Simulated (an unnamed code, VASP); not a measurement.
# Te2Pd (Merenskyite) in two plane-wave programs, part 2 of 2

Wanted: the spread between two codes on one cell, functional and k mesh.

VASP 6.6.1 and the unnamed code.

So far: The structure; VASP: zone-centre phonons, PBEsol.

The database entry behind the starting cell has ideal inner coordinates that were not refined, so it need not match the best structure at ambient conditions.

## (3) the unnamed code: zone-centre phonons, PBEsol

Level of this step: the unnamed code beside VASP: Kohn-Sham DFT, plane waves, PBEsol (unnamed code).

The unnamed code runs on its default PAW (the set named soft_2) files.

The same cell, functional, mesh and smearing now go to the unnamed code, which takes its cutoff from its data sets.

input.yaml reads:

```yaml
crystal:
  lattice:
    - [4.0358525421, 0.0, 0.0]
    - [-2.017926271, 3.4951508274, 0.0]
    - [0.0, 0.0, 5.0868682168]
  atoms:
    - { symbol: Te, position: [0.6666666667, 0.3333333333, 0.7333521128] }
    - { symbol: Te, position: [0.3333333333, 0.6666666667, 0.2666478872] }
    - { symbol: Pd, position: [0.0, 0.0, 0.0] }
hamiltonian:
  xc: pbesol
  pseudopotentials: { kind: paw }
kpoints:
  mp_grid: { grid: [10, 10, 8] }
scf:
  occupations: { method: methfessel_paxton, width: 0.15 }
phonons:
  method: dfpt
  qpoints: [[0, 0, 0]]
```

Started as:

```sh
> dft run input.yaml --threads 4 --pin off --max-ram 9216MiB --backend cpu --events-out ev --progress --plain --runs-dir out
```

Numbers of over 12 decimals in the logs are rounded to 6 here.

What it wrote:

```text
Engine: dft, aarch64-unknown-linux-gnu
Pseudopotentials: kind: paw
Pseudopotential: Te, paw, valence charge 16, recommended cutoff 420 eV (normal), Te.paw
Pseudopotential: Pd, paw, valence charge 18, recommended cutoff 420 eV (normal), Pd.paw
Functional definition: PBEsol
  exchange = pbesol_x
  correlation = pbesol_c
Crystal: 3 atoms, lattice volume = 71.755 Å³
Basis set: ecut = 420 eV, 1397 PW (Γ), exchange–correlation on 54×54×72 points (8 copies of the dense FFT grid, shifted against one another)
Bands: 30, of which v1, the nominal top of the filled ones, is band 25 counted from 1 (24 counted from 0)
Symmetry: 12 space group operations
k-points: 227 of 800 (irreducible under 2 space group operations, time reversal used)
Non-local potential: Te, projectors of the file, l = 0: 2, l = 1: 2, l = 2: 2, l = 3: 2
Non-local potential: Pd, projectors of the file, l = 0: 2, l = 1: 2, l = 2: 2, l = 3: 1
PAW form: soft (Blöchl's): semilocal exchange-correlation on the pseudo side does not see the compensation charge
PAW frozen core: Te, regenerated for the run's functional, and the local potential with it (the file was generated under x = pbe(κ = 0.804, μ = 0.219515), c = pbe(β = 0.066725))
PAW frozen core: Pd, regenerated for the run's functional, and the local potential with it (the file was generated under x = pbe(κ = 0.804, μ = 0.219515), c = pbe(β = 0.066725))
PAW one-centre angular grid: Te, 590 points (default); XC on 64 Gauss nodes
PAW one-centre angular grid: Pd, 590 points (default); XC on 64 Gauss nodes
Initial density: superposition of atomic densities (neutral atoms: chi_scale 0, normalization atom), corrected by the library's trained network
Initial wavefunctions: pseudopotential atomic-orbital guess
Functional: x = pbesol(κ = 0.804, μ = 0.123457), c = pbesol(β = 0.046)
SCF iter   1: F=—  HF=-20710.783611 eV  |F-HF|=—  |Δ(HF+E_count)|=         —  Δρ=7.48e-3  dr2=5.14e-2  ethr=1.77e-3  ⟨swp⟩=5.9  Hψ=28781  notcnv=0
preconditioner: auto → LDOS  [metal: Δε(μ)=0.021 eV  Ē_g=8.825 eV  σ=0.150 eV  W_gap=0.12  n_scr=22 (ndim 8)  ℏωp=20.6 eV  f_vac=0.010  D(μ)=1.70/eV (n_scr^D=8)  β→1.0]
SCF iter   2: F=—  HF=-20710.778797 eV  |F-HF|=—  |Δ(HF+E_count)|=   4.81e-3  S|Δr|=    0.00e0  Δρ=4.16e-3  dr2=1.02e-2  ethr=1.03e-4  ⟨swp⟩=2.0  Hψ=14161  notcnv=0
preconditioner: auto → Kerker (q_TF=auto, 2.569 Å⁻¹)  [metal: Δε(μ)=0.017 eV  Ē_g=8.865 eV  σ=0.150 eV  W_gap=0.09  n_scr=22 (ndim 8)  ℏωp=20.6 eV  f_vac=0.006  D(μ)=1.70/eV (n_scr^D=8)  β→0.5]
SCF iter   3: F=—  HF=-20710.775490 eV  |F-HF|=—  |Δ(HF+E_count)|=   3.31e-3  S|Δr|=    0.00e0  Δρ=8.04e-4  dr2=7.77e-4  ethr=2.04e-5  ⟨swp⟩=2.8  Hψ=12591  notcnv=0
SCF iter   4: F=—  HF=-20710.775373 eV  |F-HF|=—  |Δ(HF+E_count)|=   1.17e-4  S|Δr|=    0.00e0  Δρ=1.96e-4  dr2=7.83e-5  ethr=1.55e-6  ⟨swp⟩=2.4  Hψ=10677  notcnv=0
SCF iter   5: F=—  HF=-20710.775370 eV  |F-HF|=—  |Δ(HF+E_count)|=   3.32e-6  S|Δr|=    0.00e0  Δρ=9.02e-5  dr2=1.07e-5  ethr=1.57e-7  ⟨swp⟩=2.1  Hψ=8197  notcnv=0
SCF iter   6: F=—  HF=-20710.775364 eV  |F-HF|=—  |Δ(HF+E_count)|=   5.48e-6  S|Δr|=    0.00e0  Δρ=2.79e-5  dr2=9.37e-7  ethr=2.13e-8  ⟨swp⟩=2.0  Hψ=8765  notcnv=0
SCF iter   7: F=—  HF=-20710.775364 eV  |F-HF|=—  |Δ(HF+E_count)|=   2.25e-8  S|Δr|=    0.00e0  Δρ=6.76e-6  dr2=5.74e-8  ethr=1.87e-9  ⟨swp⟩=2.0  Hψ=9228  notcnv=0
SCF iter   8: F=—  HF=-20710.775364 eV  |F-HF|=—  |Δ(HF+E_count)|=   3.86e-9  S|Δr|=    0.00e0  Δρ=2.76e-6  dr2=8.92e-9  ethr=1.15e-10  ⟨swp⟩=2.4  Hψ=11510  notcnv=0
SCF iter   9: F=—  HF=-20710.775364 eV  |F-HF|=—  |Δ(HF+E_count)|=  4.95e-10  S|Δr|=    0.00e0  Δρ=1.06e-6  dr2=1.17e-9  ethr=1.78e-11  ⟨swp⟩=2.0  Hψ=10923  notcnv=0
SCF iter  10: F=—  HF=-20710.775364 eV  |F-HF|=—  |Δ(HF+E_count)|=  1.09e-10  S|Δr|=    0.00e0  Δρ=2.31e-7  dr2=3.89e-11  ethr=2.34e-12  ⟨swp⟩=2.0  Hψ=11493  notcnv=0
SCF iter  11: F=-20710.775364 eV  HF=-20710.775364 eV  |F-HF|=7.28e-12  |Δ(HF+E_count)|=  1.46e-11  S|Δr|=    0.00e0  Δρ=6.72e-8  dr2=3.58e-12  ethr=1.00e-12  ⟨swp⟩=7.9  Hψ=30549  notcnv=0
SCF 1 converged in 11 iterations: F = -20710.775364 eV  dr2 = 3.58e-12
  greatest PAW one-centre occupation: 0.999 electrons in one spin orbital (limit 2), on the Pd atom at site 2 (counted from 0), in its partial waves of l = 0
DFPT response loops at Γ: preconditioner auto → Kerker (q_TF=auto, 2.569 Å⁻¹) (partly filled bands, converged f_vac=0.006); β = 1.00, the filter's whole step (`scf.mixing.beta` (0.50) is not read by the response loops under this deck's `scf.mixing.preconditioner`; to damp them name `kerker` or `kerker_dos`, under which they read `scf.mixing.beta`, and type it under 1.00, their step now; both keys bind the ground state too); Broyden in place of MSR1
SCF converged after 11 iterations
Stability not checked: this state was not tested for a lower state beside it, because cold or Methfessel-Paxton smearing, or corrected tetrahedra, fill the levels in a way that the test cannot read (fill_not_monotonic; see scf.lower_state_search)
Free energy (F): -20710.775364 eV
Harris-Foulkes:  -20710.775364 eV  (|F-HF|=7.28e-12)
Internal energy: -20710.773544 eV  (E = F + TS)
E sigma→0 (E₀):  -20710.774909 eV
Entropy (-TS):   -0.001821 eV (-0.607 meV/atom)
Fermi energy:    13.030721 eV
--- Per-component energies (eV) ---
  E_band       = -676.049855
  E_kinetic    = 877.232217
  E_local      = -4669.044802  (includes V_loc(G=0)·N_el)
  E_nonlocal   = -396.987874
  E_hartree    = 2512.402218
  E_xc         = -415.925590
  E_vxc        = -421.539417  (∫ρ·V_xc dr)
  E_paw        = -12854.531711  (= ΣΔE_a)
  E_vpaw       = -1090.514152  (= ΣTr[D̂ρ^β])
  E_aug_tail   = -0.000195  (compensation charges beyond the density's cutoff)
  E_ewald      = -5764.969961
  E_core_change = 1.052154  (= ΣΔE_core)
  E_smearing   = -0.001821  (= −TS)
  E_closure    = 0.000000  (closes the sum)
  Σ components = -20710.775364   (vs F -20710.775364, Δ=0.00e0)
--- Band table (eV; the first three rows and the last of 227) ---
  k-point 0: bands = [... 21 lower, 10.7043, 12.9945, 12.9945, 13.6888, 13.6888, 14.9906, 16.0137, 18.2197, ... 1 higher]
  k-point 1: bands = [... 21 lower, 10.7233, 12.7651, 12.7651, 13.9639, 13.9639, 14.5963, 16.1368, 18.4953, ... 1 higher]
  k-point 2: bands = [... 21 lower, 10.7891, 12.4280, 12.4280, 13.7041, 14.4283, 14.4283, 16.5698, 18.9729, ... 1 higher]
  k-point 226: bands = [... 21 lower, 9.9424, 10.2986, 10.8907, 11.7652, 13.4749, 14.0877, 17.5759, 18.5271, ... 1 higher]
--- Phonons (Γ-DFPT): 4 representative perturbations + reference, on 227 of 800 k-points (Σ response iterations 13) ---
  k mesh reduced under 2 symmetry operations, with k and −k counted as one. Each operation leaves every solved perturbation unchanged. A smaller set is not used because it would not reduce the number of displacements times k-points to solve
  ASR residual: 9.691e-5 → 0.000e0 eV/Å²; symmetrization residual: 3.479e-5 eV/Å²
  ASR residual per site (eV/Å²): 9.69e-5 9.69e-5 6.06e-5
  Γ frequencies (cm⁻¹): 0.00 0.00 0.00 66.39 66.39 134.52 172.47 185.10 185.10
  non-analytic LO–TO correction: not included (Born effective charges unavailable; polar crystals: no LO–TO splitting at Γ)
--- Phonons (arbitrary-q DFPT): 1 explicit q-point ---
  q = [0, 0, 0] (of the zone-centre solve; hermiticity 6.59e-6, symmetrization 7.69e-7): 0.00 0.00 0.00 66.39 66.39 134.52 172.47 185.10 185.10
  sum rule: each row above includes the acoustic sum rule's correction from the zone centre's row sums; it moved no ω² by more than (0.45 cm⁻¹)²
```

Run time: 1.9 min. Hardware: 4 threads of Arm Neoverse N1, shared host; peak memory 1.7 GiB; 6.9 min of CPU time.

## (4) Differences

Known differences besides the PAW data sets themselves: the data sets hold 50 valence electrons in the unnamed code (default PAW (the set named soft_2) files) and 22 in VASP; the cutoff is 420 eV in the unnamed code and 450 eV in VASP; the unnamed code makes its cores anew for this functional, VASP keeps those of its PBE data sets; VASP leaves aspherical gradient terms in its spheres out (LASPH is not set), the unnamed code keeps them. Total energies have different zeros and are not compared.

Compared:

```tsv
quantity	unnamed code	VASP	difference
mode 4 to 5 (cm⁻¹)	66.4	66.4	-0.02 %
mode 6 (cm⁻¹)	134.5	135.1	-0.46 %
mode 7 (cm⁻¹)	172.5	172.2	+0.14 %
mode 8 to 9 (cm⁻¹)	185.1	185.0	+0.08 %
```

## (5) Outcome

```json
{
 "difference in mode 6 (zone-centre phonons, PBEsol)": "-0.46 %"
}
```

What this shows: The difference in mode 6 is -0.46 % (zone-centre phonons, PBEsol), within the 3 % picked in this series as the mark of a large difference. How closely two codes agree says nothing of how well the functional describes the real material.

[Lines on the potential files, build, host, timing and source positions are cut from VASP's logs without a mark.]

[Logs are printed without paths, hosts, clocks, repeated set-up lines and the standing remarks that a program may print on its own settings, such as how far it seeks lower states.]

[Hosts, paths, dates, database ids (printed as entryN), source tags and the programs' standing remarks are cut or masked in the printed files.]
